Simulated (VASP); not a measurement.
# Mn3O4 (Hausmannite) with PBEsol + U: from relaxation to properties

What structure and properties does PBEsol + U give Mn3O4 (Hausmannite), and how near are they to the measured ones? The steps: full relaxation (PBEsol + U), second relaxation, single point with fields (PBEsol + U), bands along the symmetry lines (PBEsol + U), total and projected DOS (PBEsol + U) and vibrations at Γ (PBEsol + U). The start is a cell from a database of measured crystal structures.

Method: PBEsol, DFT+U (Mn d 4 eV), spin-polarised from a ferromagnetic start; plane waves and PAW (Mn_pv, O), in VASP 6.6.1.

**What experiment says.**

“Structural change and phase coexistence upon magnetic ordering in the magnetodielectric spinel Mn3O4” (2014, arxiv:1407.2299) reports for Mn3O4, tetragonal spinel, by synchrotron powder XRD, Rietveld (polycrystalline, from oxalate, annealed at 1000 C and quenched, 298 K): lattice constant a (a of tetragonal cell) 5.76289 ± 2e-05 Å; lattice constant c (c of tetragonal cell) 9.46885 ± 1e-05 Å.

### 1. The structure

Before any relaxation, the start is as follows. The structure is tetragonal, space group I4_1/amd (No. 141). The conventional cell has a = 5.765 Å, b = 5.765 Å, c = 9.442 Å, α = 90.00°, β = 90.00°, γ = 90.00°. Mn has 4 O at 2.04 Å nearest. Nearest to Mn lie 6 O at 1.93 to 2.28 Å. O has 4 Mn at 1.93 to 2.28 Å nearest. Farther neighbours and most contacts between anions are not listed.

As a file:

```cif
data_structure
_symmetry_space_group_name_H-M 'P 1'
_symmetry_Int_Tables_number 1
_cell_length_a 6.2374
_cell_length_b 6.2374
_cell_length_c 6.2374
_cell_angle_alpha 124.951
_cell_angle_beta 124.951
_cell_angle_gamma 81.620
_cell_volume 156.90
loop_
_atom_site_label
_atom_site_type_symbol
_atom_site_fract_x
_atom_site_fract_y
_atom_site_fract_z
_atom_site_occupancy
Mn1 Mn 0.00000 0.00000 0.00000 1
Mn2 Mn 0.75000 0.25000 0.50000 1
Mn3 Mn 0.87500 0.62500 0.25000 1
Mn4 Mn 0.37500 0.62500 0.25000 1
Mn5 Mn 0.37500 0.62500 0.75000 1
Mn6 Mn 0.37500 0.12500 0.75000 1
O7 O 0.60610 0.38390 0.22220 1
O8 O 0.13390 0.41170 0.27780 1
O9 O 0.16170 0.38390 0.77780 1
O10 O 0.13390 0.85610 0.72220 1
O11 O 0.14390 0.86610 0.27780 1
O12 O 0.61610 0.39390 0.77780 1
O13 O 0.58830 0.86610 0.72220 1
O14 O 0.61610 0.83830 0.22220 1
```

### 2. Full relaxation (PBEsol + U)

Properties are meant for the cell that this level of theory prefers, so cell and atoms are relaxed first (ISIF = 3) until forces and stress are small; EDIFFG sets the threshold. PBEsol restores the gradient expansion of exchange and is tuned for the cells of solids. A Hubbard U penalises fractional filling of the localised shell, which semilocal functionals favour.

File INCAR:

```
SYSTEM = Mn3O4
PREC = Accurate
ENCUT = 520
EDIFF = 1E-06
NELM = 100
ISMEAR = 0
SIGMA = 0.05
LREAL = .FALSE.
ALGO = Normal
GGA = PS
NBANDS = 99
ISPIN = 2
MAGMOM = 4 4 4 4 4 4 0 0 0 0 0 0 0 0
LDAU = .TRUE.
LDAUTYPE = 2
LDAUL = 2 -1
LDAUU = 4 0
LDAUJ = 0 0
LDAUPRINT = 1
LASPH = .TRUE.
LMAXMIX = 4
LORBIT = 11
LWAVE = .FALSE.
LCHARG = .FALSE.
KPAR = 8
IBRION = 2
NSW = 60
ISIF = 3
EDIFFG = -0.01
```

File POSCAR:

```
Mn3O4
1.0
   -2.8825000000      2.8825000000      4.7210000000
    2.8825000000     -2.8825000000      4.7210000000
    2.8825000000      2.8825000000     -4.7210000000
Mn O
6 8
Direct
    0.0000000000      0.0000000000      0.0000000000
    0.7500000000      0.2500000000      0.5000000000
    0.8750000000      0.6250000000      0.2500000000
    0.3750000000      0.6250000000      0.2500000000
    0.3750000000      0.6250000000      0.7500000000
    0.3750000000      0.1250000000      0.7500000000
    0.6061000000      0.3839000000      0.2222000000
    0.1339000000      0.4117000000      0.2778000000
    0.1617000000      0.3839000000      0.7778000000
    0.1339000000      0.8561000000      0.7222000000
    0.1439000000      0.8661000000      0.2778000000
    0.6161000000      0.3939000000      0.7778000000
    0.5883000000      0.8661000000      0.7222000000
    0.6161000000      0.8383000000      0.2222000000
```

File KPOINTS:

```
Automatic mesh
0
Gamma
7 7 7
0 0 0
```

Potentials, in the order of the species: Mn_pv and O (PBE family, release 64).

Command:

```sh
> mpirun -np 8 vasp_std
```

What it wrote:

```text
[banner, memory and clock lines left out]
running    8 mpi-ranks, on    1 nodes
 distrk:  each k-point on    1 cores,    8 groups
 distr:  one band on    1 cores,    1 groups

 POSCAR found type information on POSCAR MnO
 POSCAR found :  2 types and      14 ions
|                                                                             |
|           W    W    AA    RRRRR   N    N  II  N    N   GGGG   !!!           |
|           W    W   A  A   R    R  NN   N  II  NN   N  G    G  !!!           |
|           W    W  A    A  R    R  N N  N  II  N N  N  G       !!!           |
|           W WW W  AAAAAA  RRRRR   N  N N  II  N  N N  G  GGG   !            |
|           WW  WW  A    A  R   R   N   NN  II  N   NN  G    G                |
|           W    W  A    A  R    R  N    N  II  N    N   GGGG   !!!           |
|                                                                             |
|     For optimal performance we recommend to set                             |
|       NCORE = 2 up to number-of-cores-per-socket                            |
|     NCORE specifies how many cores store one orbital (NPAR=cpu/NCORE).      |
|     This setting can greatly improve the performance of VASP for DFT.       |
|     The default, NCORE=1 might be grossly inefficient on modern             |
|     multi-core architectures or massively parallel machines. Do your        |
|     Unfortunately you need to use the default for GW and RPA                |
|     calculations (for HF NCORE is supported but not extensively tested      |
|     yet).                                                                   |
|                                                                             |

|                                                                             |
|               ----> ADVICE to this user running VASP <----                  |
|                                                                             |
|     You enforced a specific xc type in the INCAR file but a different       |
|     [... a line on the potential file left out ...]
|     I HOPE YOU KNOW WHAT YOU ARE DOING!                                     |
|                                                                             |

 LDA part: xc-table for (Slater+PW92), standard interpolation
 POSCAR, INCAR and KPOINTS ok, starting setup
 FFT: planning ... GRIDC
 FFT: planning ... GRID_SOFT
 FFT: planning ... GRID
 WAVECAR not read
 entering main loop
       N       E                     dE             d eps       ncg     rms          rms(c)
DAV:   1     0.179420715917E+04    0.17942E+04   -0.64778E+04 16200   0.155E+03
DAV:   2     0.105580181025E+03   -0.16886E+04   -0.15306E+04 15848   0.477E+02
DAV:   3    -0.117035722858E+03   -0.22262E+03   -0.21254E+03 16966   0.184E+02
DAV:   4    -0.125621645427E+03   -0.85859E+01   -0.85010E+01 17706   0.369E+01
DAV:   5    -0.125698288284E+03   -0.76643E-01   -0.76594E-01 17077   0.383E+00    0.504E+01
DAV:   6    -0.109725449350E+03    0.15973E+02   -0.85602E+01 19464   0.629E+01    0.430E+01
DAV:   7    -0.111626304091E+03   -0.19009E+01   -0.16629E+01 16747   0.299E+01    0.269E+01
DAV:   8    -0.111787397013E+03   -0.16109E+00   -0.24432E+00 17311   0.658E+00    0.164E+01
DAV:   9    -0.111678670755E+03    0.10873E+00   -0.30685E-01 17087   0.499E+00    0.319E+00
DAV:  10    -0.111687934982E+03   -0.92642E-02   -0.16579E-01 17673   0.374E+00    0.113E+00
DAV:  11    -0.111689531101E+03   -0.15961E-02   -0.12804E-02 17087   0.488E-01    0.488E-01
DAV:  12    -0.111689741044E+03   -0.20994E-03   -0.11340E-03 17736   0.207E-01    0.280E-01
DAV:  13    -0.111689991458E+03   -0.25041E-03   -0.37201E-04 16520   0.121E-01    0.904E-02
DAV:  14    -0.111690034024E+03   -0.42566E-04   -0.91023E-05 16716   0.564E-02    0.295E-02
DAV:  15    -0.111690039096E+03   -0.50722E-05   -0.12572E-05 16482   0.223E-02    0.111E-02
DAV:  16    -0.111690039709E+03   -0.61340E-06   -0.17855E-06 13668   0.978E-03
   1 F= -.11169004E+03 E0= -.11169004E+03  d E =-.111690E+03  mag=    26.0000
 curvature:   0.00 expect dE= 0.000E+00 dE for cont linesearch  0.000E+00
 trial: gam= 0.00000 g(F)=  0.426E-01 g(S)=  0.199E+00 ort = 0.000E+00 (trialstep = 0.100E+01)
 search vector abs. value=  0.242E+00
 bond charge predicted
       N       E                     dE             d eps       ncg     rms          rms(c)
DAV:   1    -0.114038770857E+03   -0.23487E+01   -0.59388E+01 17214   0.449E+01    0.155E+01
DAV:   2    -0.111840288616E+03    0.21985E+01   -0.63487E+00 16883   0.192E+01    0.154E+01
DAV:   3    -0.111773432593E+03    0.66856E-01   -0.43260E-01 17665   0.454E+00    0.429E+00
DAV:   4    -0.111709972548E+03    0.63460E-01   -0.26874E-01 16786   0.198E+00    0.269E+00
DAV:   5    -0.111693982278E+03    0.15990E-01   -0.22949E-02 18450   0.113E+00    0.149E+00
DAV:   6    -0.111687132994E+03    0.68493E-02   -0.18789E-02 17649   0.920E-01    0.681E-01
DAV:   7    -0.111687331740E+03   -0.19875E-03   -0.28403E-03 17125   0.366E-01    0.170E-01
DAV:   8    -0.111687302220E+03    0.29520E-04   -0.41164E-04 18018   0.805E-02    0.934E-02
DAV:   9    -0.111687327562E+03   -0.25342E-04   -0.83516E-05 17351   0.547E-02    0.619E-02
DAV:  10    -0.111687326122E+03    0.14399E-05   -0.33888E-05 16698   0.388E-02    0.214E-02
DAV:  11    -0.111687326737E+03   -0.61453E-06   -0.63335E-06 16166   0.121E-02
   2 F= -.11168733E+03 E0= -.11168733E+03  d E =0.271297E-02  mag=    26.0000
[... from here on, the cycles between the ionic steps are left out ...]
   3 F= -.11174781E+03 E0= -.11174781E+03  d E =-.577709E-01  mag=    26.0000
   4 F= -.11174780E+03 E0= -.11174780E+03  d E =-.577634E-01  mag=    26.0000
   5 F= -.11174871E+03 E0= -.11174871E+03  d E =-.910800E-03  mag=    26.0000
   6 F= -.11174907E+03 E0= -.11174907E+03  d E =-.126294E-02  mag=    26.0000
   7 F= -.11174913E+03 E0= -.11174913E+03  d E =-.132377E-02  mag=    26.0000
   8 F= -.11174920E+03 E0= -.11174920E+03  d E =-.139550E-02  mag=    26.0000
   9 F= -.11174937E+03 E0= -.11174937E+03  d E =-.174678E-03  mag=    26.0000
  10 F= -.11174937E+03 E0= -.11174937E+03  d E =-.174885E-03  mag=    26.0000
  11 F= -.11174951E+03 E0= -.11174951E+03  d E =-.133429E-03  mag=    26.0000
  12 F= -.11174951E+03 E0= -.11174951E+03  d E =-.137702E-03  mag=    26.0000
 curvature:  -1.36 expect dE=-0.168E-03 dE for cont linesearch -0.666E-08
 trial: gam= 0.56767 g(F)=  0.121E-03 g(S)=  0.313E-05 ort =-0.138E-05 (trialstep = 0.118E+01)
 search vector abs. value=  0.246E-03
 bond charge predicted
       N       E                     dE             d eps       ncg     rms          rms(c)
DAV:   1    -0.111749569306E+03   -0.57981E-04   -0.81446E-02 15840   0.926E-01    0.999E-02
DAV:   2    -0.111749650989E+03   -0.81683E-04   -0.16865E-03 17187   0.157E-01    0.683E-02
DAV:   3    -0.111749633372E+03    0.17617E-04   -0.38170E-05 17153   0.408E-02    0.484E-02
DAV:   4    -0.111749620268E+03    0.13103E-04   -0.13169E-05 18043   0.152E-02    0.192E-02
DAV:   5    -0.111749618615E+03    0.16530E-05   -0.42672E-06 14838   0.806E-03    0.814E-03
DAV:   6    -0.111749618625E+03   -0.10035E-07   -0.38959E-07  8261   0.389E-03
  13 F= -.11174962E+03 E0= -.11174962E+03  d E =-.107425E-03  mag=    26.0000
 trial-energy change:   -0.000107  1 .order   -0.000106   -0.000145   -0.000066
 step:   2.1616(harm=  2.1616)  dis= 0.00243  next Energy=  -111.749644 (dE=-0.133E-03)
 reached required accuracy - stopping structural energy minimisation
```

Wall time 35 min (8 MPI ranks of Intel Xeon Platinum 8375C at 2.90GHz (Ice Lake), shared host); peak memory 7.7 GiB; 3.9 h of CPU time.

The logs omit lines about the potential files and the build; timing stands in the text.

[end of part 1 of 6]

[Lines on the potential files, build, host, timing and source positions are cut from VASP's logs without a mark.]

[Logs are printed without paths, hosts, clocks, repeated set-up lines and the standing remarks that a program may print on its own settings, such as how far it seeks lower states.]

[Hosts, paths, dates, database ids (printed as entryN), source tags and the programs' standing remarks are cut or masked in the printed files.]

[A measured line is paired with the nearest computed mode of its activity, which favours agreement.]

[In band tables of VASP the shares of atoms and orbitals are scaled to a sum of 1 inside the atoms' spheres.]
